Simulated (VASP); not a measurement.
# AlH (Fm-3m) in VASP: notebook

Runs on AlH. Level: PBE. Tasks: single point, relaxation of cell and atoms.

Program: VASP 6.6.1. These are calculated values, not measurements. Logs are shortened: lines on timing, memory, paths and dates and some standing lists are left out, and cuts for length are marked.

**1. The cell of the first run**

The structure is cubic, space group Fm-3m (No. 225). Conventional cell: a = 4.234 Å, b = 4.234 Å, c = 4.234 Å, α = 90.00°, β = 90.00°, γ = 90.00°. Al (site symmetry m-3m) has 6 H at 2.12 Å within 2.8 Å. H (site symmetry m-3m) has 6 Al at 2.12 Å within 2.8 Å.

**2. Single point, PBE**

File INCAR:

```
SYSTEM = AlH
ALGO     = Normal         ! electronic algorithm
EDIFF    = 1E-6           ! SCF threshold, eV
ENCUT    = 520            ! plane-wave cutoff, eV
GGA      = PE             ! functional
ISIF     = 2              ! what is computed and relaxed
ISMEAR   = 0              ! smearing method
LASPH    = .True.         ! aspherical terms in the spheres
LCHARG   = .True.         ! write CHGCAR
LELF     = .True.         ! ELF
LREAL    = .False.        ! projectors in reciprocal space
LVHAR    = .True.       
LWAVE    = .False.        ! write WAVECAR
NBANDS   = 9              ! bands
NELM     = 60             ! most SCF steps
PREC     = Accurate       ! precision mode
SIGMA    = 0.1            ! smearing width, eV
```

File KPOINTS:

```
k-points
0
Gamma
  18 18 18
  0 0 0
```

File POSCAR:

```
AlH
1.0
    0.0000000000      2.1170242925      2.1170242925
    2.1170242925      0.0000000000      2.1170242925
    2.1170242925      2.1170242925      0.0000000000
Al H
1 1
Direct
    0.0000000000      0.0000000000      0.0000000000
    0.5000000000      0.5000000000      0.5000000000
```

Potentials or basis: VASP PAW PBE potentials, release 64 (Al, H).

Command:

```bash
$ cat potpaw_PBE.64/Al/POTCAR potpaw_PBE.64/H/POTCAR > POTCAR
$ mpirun -np 1 vasp_std > vasp.out
```

OUTCAR:

```text
SYSTEM = AlH
   EDIFF = 1E-6
   ENCUT = 520
   GGA = PE
   ISIF = 2
   ISMEAR = 0
   LASPH = .True.
   LREAL = .False.
   NELM = 60
   PREC = Accurate

 ion  position               nearest neighbor table
   1  0.000  0.000  0.000-   2 2.12   2 2.12   2 2.12   2 2.12   2 2.12   2 2.12
   2  0.500  0.500  0.500-   1 2.12   1 2.12   1 2.12   1 2.12   1 2.12   1 2.12

  LATTYP: Found a face centered cubic cell.
 ALAT       =     4.2340485850

  Lattice vectors:

 A1 = (   0.0000000000,   2.1170242925,   2.1170242925)
 A2 = (   2.1170242925,   0.0000000000,   2.1170242925)
 A3 = (   2.1170242925,   2.1170242925,   0.0000000000)

Analysis of symmetry for initial positions (statically):
=====================================================================
 Subroutine PRICEL returns:
 Original cell was already a primitive cell.

 Routine SETGRP: Setting up the symmetry group for a
 face centered cubic supercell.

 Subroutine GETGRP returns: Found 48 space group operations
 (whereof 48 operations were pure point group operations)
 out of a pool of 48 trial point group operations.

The static configuration has the point symmetry O_h .

Analysis of symmetry for dynamics (positions and initial velocities):
=====================================================================
 Subroutine PRICEL returns:
 Original cell was already a primitive cell.

 Routine SETGRP: Setting up the symmetry group for a
 face centered cubic supercell.

 Subroutine GETGRP returns: Found 48 space group operations
 (whereof 48 operations were pure point group operations)
 out of a pool of 48 trial point group operations.

The dynamic configuration has the point symmetry O_h .

 Subroutine INISYM returns: Found 48 space group operations
 (whereof 48 operations are pure point group operations),
 and found     1 'primitive' translations

----------------------------------------------------------------------------------------

                                     Primitive cell

  volume of cell :      18.9761

  direct lattice vectors                    reciprocal lattice vectors
     0.000000000  2.117024293  2.117024293    -0.236180568  0.236180568  0.236180568
     2.117024293  0.000000000  2.117024293     0.236180568 -0.236180568  0.236180568
     2.117024293  2.117024293  0.000000000     0.236180568  0.236180568 -0.236180568

  length of vectors
     2.993924466  2.993924466  2.993924466     0.409076744  0.409076744  0.409076744

  position of ions in fractional coordinates (direct lattice)
     0.000000000  0.000000000  0.000000000
[... 80 lines left out ...]
   EDIFFG = 0.1E-04   stopping-criterion for IOM
   NSW    =      0    number of steps for IOM
   IBRION =     -1    ionic relax: 0-MD 1-quasi-New 2-CG
   NFREE  =      0    steps in history (QN), initial steepest desc. (CG)
   ISIF   =      2    stress and relaxation
   ISYM   =      2    0-nonsym 1-usesym 2-fastsym
   POTIM  = 0.5000    time-step for ionic-motion
   TEBEG  =    0.0;   TEEND  =   0.0 temperature during run
   PSTRESS=    0.0 pullay stress
   NELECT =       4.0000    total number of electrons
   NUPDOWN=      -1.0000    fix difference up-down
   EMIN   =  10.00;   EMAX   =-10.00  energy-range for DOS
   EFERMI =   0.00;   METHOD = LEGACY
   ISMEAR =     0;   SIGMA  =   0.10  broadening in eV -4-tet -1-fermi 0-gaus
   EFERMI_NEDOS =   21; number of points for ismear=-14 and -15
   IALGO  =     38    algorithm
   IMIX   =      4    mixing-type and parameters
     AMIX     =   0.40;   BMIX     =  1.00
     AMIX_MAG =   1.60;   BMIX_MAG =  1.00
  volume/ion in A,a.u.               =       9.49        64.03
  Fermi-wavevector in a.u.,A,eV,Ry     =   0.974299  1.841158 12.915450  0.949259
  Thomas-Fermi vector in A             =   2.104748
   LORBIT       =      0    0 simple, 1 ext, 2 COOP (PROOUT), +10 PAW based schemes
   GGA     = PE    functional components
   LHFCALC =     F    Hartree Fock is set to
   AEXX    =    0.0000 exact exchange contribution
   IVDW    =     0    specifies the selected vdW correction
   LEPSILON=     F    determine dielectric tensor
   LRPA    =     F    only Hartree local field effects (RPA)
 non-spin polarized calculation
 Gauss-broadening in eV      SIGMA  =   0.10
  energy-cutoff  :      520.00
  volume of cell :       18.98
 maximum number of plane-waves:       532
 NGX is ok and might be reduce to    24
   NGX = 11   NGY = 11   NGZ = 11

 number of electron       4.0000000 magnetization

 Free energy of the ion-electron system (eV)
  ---------------------------------------------------
  ext. energy  EPLUGINS =         0.00000000
  ---------------------------------------------------
  free energy    TOTEN  =        -6.32037626 eV

  energy without entropy =       -6.31745438  energy(sigma->0) =       -6.31891532

 E-fermi :   7.6733     XC(G=0): -10.3976

 val. band max:        7.6562797750   @ k =   0.3889   0.2778   0.0000
 cond. band min:       7.6757317172   @ k =   0.3889   0.2222   0.0556
 fundamental gap:      0.0194519422
 Fermi energy:         7.6733488830

 k-point     1 :       0.0000    0.0000    0.0000
  band No.  band energies     occupation
      1      -4.9900      2.00000
      2      14.9402      0.00000
      3      18.7157      0.00000
      4      18.7157      0.00000
      5      18.7157      0.00000
      6      18.8423      0.00000
      7      18.8423      0.00000
      8      18.8423      0.00000
      9      22.6834      0.00000
[... 265 lines left out ...]
 k-point    24 :      -0.2222    0.0556    0.0000
  band No.  band energies     occupation
      1      -3.5546      2.00000
      2       8.9468      0.00000
      3      13.9522      0.00000
      4      16.4139      0.00000
      5      17.6725      0.00000
      6      19.2639      0.00000
      7      20.6916      0.00000
      8      22.0133      0.00000
      9      22.5836      0.00000

 [... further k-points ...]
[... 5 lines left out ...]
  --------------------------------------------------------------------------------------
  -------------------------------------------------------------------------------------
  Total       -0.0066385     -0.0066385     -0.0066385     -0.0000000      0.0000000      0.0000000
  in kB       -0.5604961     -0.5604961     -0.5604961     -0.0000000      0.0000000      0.0000000
  external PRESSURE =      -0.5604961 kB  Pullay stress =       0.0000000 kB

 VOLUME and BASIS-vectors are now :
 -----------------------------------------------------------------------------
  energy-cutoff  :      520.00
  volume of cell :       18.98
      direct lattice vectors                 reciprocal lattice vectors
     0.000000000  2.117024293  2.117024293    -0.236180568  0.236180568  0.236180568
     2.117024293  0.000000000  2.117024293     0.236180568 -0.236180568  0.236180568
     2.117024293  2.117024293  0.000000000     0.236180568  0.236180568 -0.236180568

 POSITION                                       TOTAL-FORCE (eV/Angst)
 -----------------------------------------------------------------------------------
      0.00000      0.00000      0.00000         0.000000      0.000000     -0.000000
      2.11702      2.11702      2.11702        -0.000000     -0.000000      0.000000
 -----------------------------------------------------------------------------------
    total drift:                               -0.000000     -0.000000      0.000000

  FREE ENERGIE OF THE ION-ELECTRON SYSTEM (eV)
  ---------------------------------------------------
  free  energy   TOTEN  =        -6.3203762644 eV

  energy  without entropy=       -6.3174543762  energy(sigma->0) =       -6.31891532
```

stdout:

```text
POSCAR found type information on POSCAR AlH
 POSCAR found :  2 types and       2 ions
 scaLAPACK will be used
 LDA part: xc-table for (Slater+PW92), standard interpolation
 POSCAR, INCAR and KPOINTS ok, starting setup
 FFT: planning ... GRIDC
 FFT: planning ... GRID_SOFT
 FFT: planning ... GRID
 WAVECAR not read
 entering main loop
```

It took 25 s on 1 thread of Intel Xeon 8259CL, shared host; peak memory 0.15 GiB.

What came out:

* Free energy: -6.3204 eV
* Pressure: -0.1 GPa
* Band gap on the k mesh: zero (band 2 reaches 14.94 eV, above the bottom of band 3 at 5.51 eV)

**3. Relaxation of cell and atoms, PBE**

This run uses another cell than the first one, of 9.55 Å³/atom, 1.006 times its volume.

File INCAR:

```
SYSTEM = AlH
PREC = Accurate ; ENCUT = 600
EDIFF = 1E-7 ; ISMEAR = 0
SIGMA = 0.1 ; LREAL = .False.
LASPH = .True. ; NELM = 100
ALGO = Normal ; ISIF = 3
LWAVE = .False. ; LCHARG = .False.
GGA = PE ; IBRION = 2
NSW = 80 ; EDIFFG = -0.01
```

File KPOINTS:

```
Automatic mesh
0
Gamma
  18 18 18
  0 0 0
```

File POSCAR:

```
AlH
1.0
    0.0000000000      2.1214561703      2.1214561703
    2.1214561703      0.0000000000      2.1214561703
    2.1214561703      2.1214561703      0.0000000000
Al H
1 1
Direct
    0.0000000000      0.0000000000      0.0000000000
    0.5000000000      0.5000000000      0.5000000000
```

Potentials or basis: VASP PAW PBE potentials, release 64 (Al, H).

Command:

```bash
$ cat potpaw_PBE.64/Al/POTCAR potpaw_PBE.64/H/POTCAR > POTCAR
$ mpirun -np 1 vasp_std > vasp.out
```

OUTCAR:

```text
SYSTEM = AlH
   PREC = Accurate
   ENCUT = 600
   EDIFF = 1E-7
   ISMEAR = 0
   LREAL = .False.
   LASPH = .True.
   NELM = 100
   ISIF = 3
   GGA = PE
   IBRION = 2
   NSW = 80
   EDIFFG = -0.01

 ion  position               nearest neighbor table
   1  0.000  0.000  0.000-   2 2.12   2 2.12   2 2.12   2 2.12   2 2.12   2 2.12
   2  0.500  0.500  0.500-   1 2.12   1 2.12   1 2.12   1 2.12   1 2.12   1 2.12

  LATTYP: Found a face centered cubic cell.
 ALAT       =     4.2429123406

  Lattice vectors:

 A1 = (   0.0000000000,   2.1214561703,   2.1214561703)
 A2 = (   2.1214561703,   0.0000000000,   2.1214561703)
 A3 = (   2.1214561703,   2.1214561703,   0.0000000000)

Analysis of symmetry for initial positions (statically):
=====================================================================
 Subroutine PRICEL returns:
 Original cell was already a primitive cell.

 Routine SETGRP: Setting up the symmetry group for a
 face centered cubic supercell.

 Subroutine GETGRP returns: Found 48 space group operations
 (whereof 48 operations were pure point group operations)
 out of a pool of 48 trial point group operations.

The static configuration has the point symmetry O_h .

Analysis of symmetry for dynamics (positions and initial velocities):
=====================================================================
 Subroutine PRICEL returns:
 Original cell was already a primitive cell.

 Routine SETGRP: Setting up the symmetry group for a
 face centered cubic supercell.

 Subroutine GETGRP returns: Found 48 space group operations
 (whereof 48 operations were pure point group operations)
 out of a pool of 48 trial point group operations.

The dynamic configuration has the point symmetry O_h .

 Subroutine INISYM returns: Found 48 space group operations
 (whereof 48 operations are pure point group operations),
 and found     1 'primitive' translations

----------------------------------------------------------------------------------------

                                     Primitive cell

  volume of cell :      19.0956

  direct lattice vectors                    reciprocal lattice vectors
     0.000000000  2.121456170  2.121456170    -0.235687170  0.235687170  0.235687170
     2.121456170  0.000000000  2.121456170     0.235687170 -0.235687170  0.235687170
     2.121456170  2.121456170  0.000000000     0.235687170  0.235687170 -0.235687170

  length of vectors
     3.000192088  3.000192088  3.000192088     0.408222152  0.408222152  0.408222152

  position of ions in fractional coordinates (direct lattice)
     0.000000000  0.000000000  0.000000000
     0.500000000  0.500000000  0.500000000

  ion indices of the primitive-cell ions
   primitive index   ion index
                 1           1
                 2           2

----------------------------------------------------------------------------------------

 KPOINTS: Automatic mesh

[... 24 lines left out ...]
  0.000000  0.000000  0.000000      1.000000
  0.055556  0.000000  0.000000      8.000000
  0.111111  0.000000  0.000000      8.000000
  0.166667  0.000000  0.000000      8.000000
  0.222222  0.000000  0.000000      8.000000
  0.277778  0.000000  0.000000      8.000000
[... 16 lines left out ...]
 -0.277778  0.055556  0.000000     24.000000
 -0.222222  0.055556  0.000000     24.000000
 [... further k-points ...]
   k-points           NKPTS =    195   k-points in BZ     NKDIM =    195   number of bands    NBANDS=      6
   number of dos      NEDOS =    301   number of ions     NIONS =      2
   total plane-waves  NPLWV =  13824
   dimension x,y,z NGX =    24 NGY =   24 NGZ =   24
   dimension x,y,z NGXF=    48 NGYF=   48 NGZF=   48
   ions per type =               1   1
   NGX,Y,Z   is equivalent  to a cutoff of  13.30, 13.30, 13.30 a.u.
   NGXF,Y,Z  is equivalent  to a cutoff of  26.60, 26.60, 26.60 a.u.
 SYSTEM =  AlH
   PREC   = accura    normal or accurate (medium, high low for compatibility)
   ISTART =      0    job   : 0-new  1-cont  2-samecut
   ICHARG =      2    charge: 1-file 2-atom 10-const
   ISPIN  =      1    spin polarized calculation?
   LNONCOLLINEAR =      F non collinear calculations
   LSORBIT =      F    spin-orbit coupling
   LASPH  =      T    aspherical Exc in radial PAW
   ENCUT  =  600.0 eV  44.10 Ry    6.64 a.u.   5.99  5.99  5.99*2*pi/ulx,y,z
   NELM   =    100;   NELMIN=  2; NELMDL= -5     # of ELM steps
   EDIFF  = 0.1E-06   stopping-criterion for ELM
   LREAL  =      F    real-space projection
   EDIFFG = -.1E-01   stopping-criterion for IOM
   NSW    =     80    number of steps for IOM
   IBRION =      2    ionic relax: 0-MD 1-quasi-New 2-CG
   NFREE  =      1    steps in history (QN), initial steepest desc. (CG)
   ISIF   =      3    stress and relaxation
   ISYM   =      2    0-nonsym 1-usesym 2-fastsym
   POTIM  = 0.5000    time-step for ionic-motion
   TEBEG  =    0.0;   TEEND  =   0.0 temperature during run
   PSTRESS=    0.0 pullay stress
   NELECT =       4.0000    total number of electrons
   NUPDOWN=      -1.0000    fix difference up-down
   EMIN   =  10.00;   EMAX   =-10.00  energy-range for DOS
   EFERMI =   0.00;   METHOD = LEGACY
   ISMEAR =     0;   SIGMA  =   0.10  broadening in eV -4-tet -1-fermi 0-gaus
   EFERMI_NEDOS =   21; number of points for ismear=-14 and -15
   IALGO  =     38    algorithm
   IMIX   =      4    mixing-type and parameters
     AMIX     =   0.40;   BMIX     =  1.00
     AMIX_MAG =   1.60;   BMIX_MAG =  1.00
  volume/ion in A,a.u.               =       9.55        64.43
  Fermi-wavevector in a.u.,A,eV,Ry     =   0.972264  1.837312 12.861544  0.945297
  Thomas-Fermi vector in A             =   2.102548
   LORBIT       =      0    0 simple, 1 ext, 2 COOP (PROOUT), +10 PAW based schemes
   GGA     = PE    functional components
   LHFCALC =     F    Hartree Fock is set to
   AEXX    =    0.0000 exact exchange contribution
   IVDW    =     0    specifies the selected vdW correction
   LEPSILON=     F    determine dielectric tensor
   LRPA    =     F    only Hartree local field effects (RPA)
 conjugate gradient relaxation of ions
 non-spin polarized calculation
 Gauss-broadening in eV      SIGMA  =   0.10
  energy-cutoff  :      600.00
  volume of cell :       19.10
 maximum number of plane-waves:       650
   NGX = 11   NGY = 11   NGZ = 11

--------------------------------------- Ionic step        1  -------------------------------------------

 number of electron       4.0000000 magnetization

 Free energy of the ion-electron system (eV)
  ---------------------------------------------------
  ext. energy  EPLUGINS =         0.00000000
  ---------------------------------------------------
  free energy    TOTEN  =        -6.32077873 eV

  energy without entropy =       -6.31782200  energy(sigma->0) =       -6.31930037

------------------------ aborting loop because EDIFF is reached ----------------------------------------

  FORCE on cell =-STRESS in cart. coord.  units (eV):
  Direction    XX          YY          ZZ          XY          YZ          ZX
  --------------------------------------------------------------------------------------
  -------------------------------------------------------------------------------------
  Total       -0.0532283     -0.0532283     -0.0532283      0.0000000      0.0000000      0.0000000
  in kB       -4.4660194     -4.4660194     -4.4660194      0.0000000      0.0000000      0.0000000
  external PRESSURE =      -4.4660194 kB  Pullay stress =       0.0000000 kB
[... 59 lines left out ...]
--------------------------------------- Ionic step        3  -------------------------------------------

 number of electron       4.0000000 magnetization

 Free energy of the ion-electron system (eV)
  ---------------------------------------------------
  ext. energy  EPLUGINS =         0.00000000
  ---------------------------------------------------
  free energy    TOTEN  =        -6.32094535 eV

  energy without entropy =       -6.31802228  energy(sigma->0) =       -6.31948382

 E-fermi :   7.6714     XC(G=0): -10.3970

 val. band max:        7.6542344501   @ k =   0.3889   0.2778   0.0000
 cond. band min:       7.6735990826   @ k =   0.3889   0.2222   0.0556
 fundamental gap:      0.0193646324
 Fermi energy:         7.6714404182

 k-point     1 :       0.0000    0.0000    0.0000
  band No.  band energies     occupation
      1      -4.9904      2.00000
      2      14.9370      0.00000
      3      18.7122      0.00000
      4      18.7122      0.00000
      5      18.7122      0.00000
      6      18.8400      0.00000
[... 199 lines left out ...]
 k-point    24 :      -0.2222    0.0556    0.0000
  band No.  band energies     occupation
      1      -3.5553      2.00000
      2       8.9445      0.00000
      3      13.9496      0.00000
      4      16.4109      0.00000
      5      17.6696      0.00000
      6      19.2610      0.00000

 [... further k-points ...]
[... 5 lines left out ...]
  --------------------------------------------------------------------------------------
  -------------------------------------------------------------------------------------
  Total       -0.0007477     -0.0007477     -0.0007477      0.0000000      0.0000000      0.0000000
  in kB       -0.0631198     -0.0631198     -0.0631198      0.0000000      0.0000000      0.0000000
  external PRESSURE =      -0.0631198 kB  Pullay stress =       0.0000000 kB
[... 17 lines left out ...]
  FREE ENERGIE OF THE ION-ELECTRON SYSTEM (eV)
  ---------------------------------------------------
  free  energy   TOTEN  =        -6.3209453530 eV

  energy  without entropy=       -6.3180222827  energy(sigma->0) =       -6.31948382

 reached required accuracy - stopping structural energy minimisation
```

Wall time 32 s (1 thread of Intel Xeon 8259CL, shared host); peak memory 0.16 GiB.

Results:

| Property | Result |
| --- | --- |
| Free energy | -6.3209 eV |
| Relaxed volume | 9.49 Å³/atom |
| Relaxed cell | a = 2.994 Å, b = 2.994 Å, c = 2.994 Å, α = 60.00°, β = 60.00°, γ = 60.00° |
| Space group after relaxing (to 0.05 Å) | Fm-3m (No. 225) |
| Energy gained by relaxing | 0.1 meV/atom |
| Ionic steps | 3 |
| Pressure after relaxing | 0.0 GPa |
| Band gap on the k mesh | zero (band 2 reaches 14.94 eV, above the bottom of band 3 at 5.51 eV) |

The path:
| step | energy change (eV) | largest force (eV/Å) | pressure (GPa) | volume (Å³) |
| --- | --- | --- | --- | --- |
| 1 | 0.0000 | 0.0000 | -0.45 | 19.10 |
| 2 | -0.0001 | 0.0000 | -0.17 | 19.02 |
| 3 | -0.0002 | 0.0000 | -0.01 | 18.98 |

Final structure:
```
CELL_PARAMETERS angstrom
0.00000 2.11714 2.11714
2.11714 0.00000 2.11714
2.11714 2.11714 0.00000
ATOMIC_POSITIONS crystal
Al 0.00000 0.00000 0.00000
H 0.50000 0.50000 0.50000
```

Levels at points of the mesh, in eV from the Fermi level:
```tsv
k point	band 1	band 2	band 3	band 4	band 5	band 6
(0.00, 0.00, 0.00)	-12.66	7.27	11.04	11.04	11.04	11.17
(0.50, 0.00, 0.00)	-7.89	-5.10	6.67	9.19	9.19	9.35
(0.50, 0.50, 0.00)	-6.17	-3.55	3.58	3.79	3.79	4.60
```
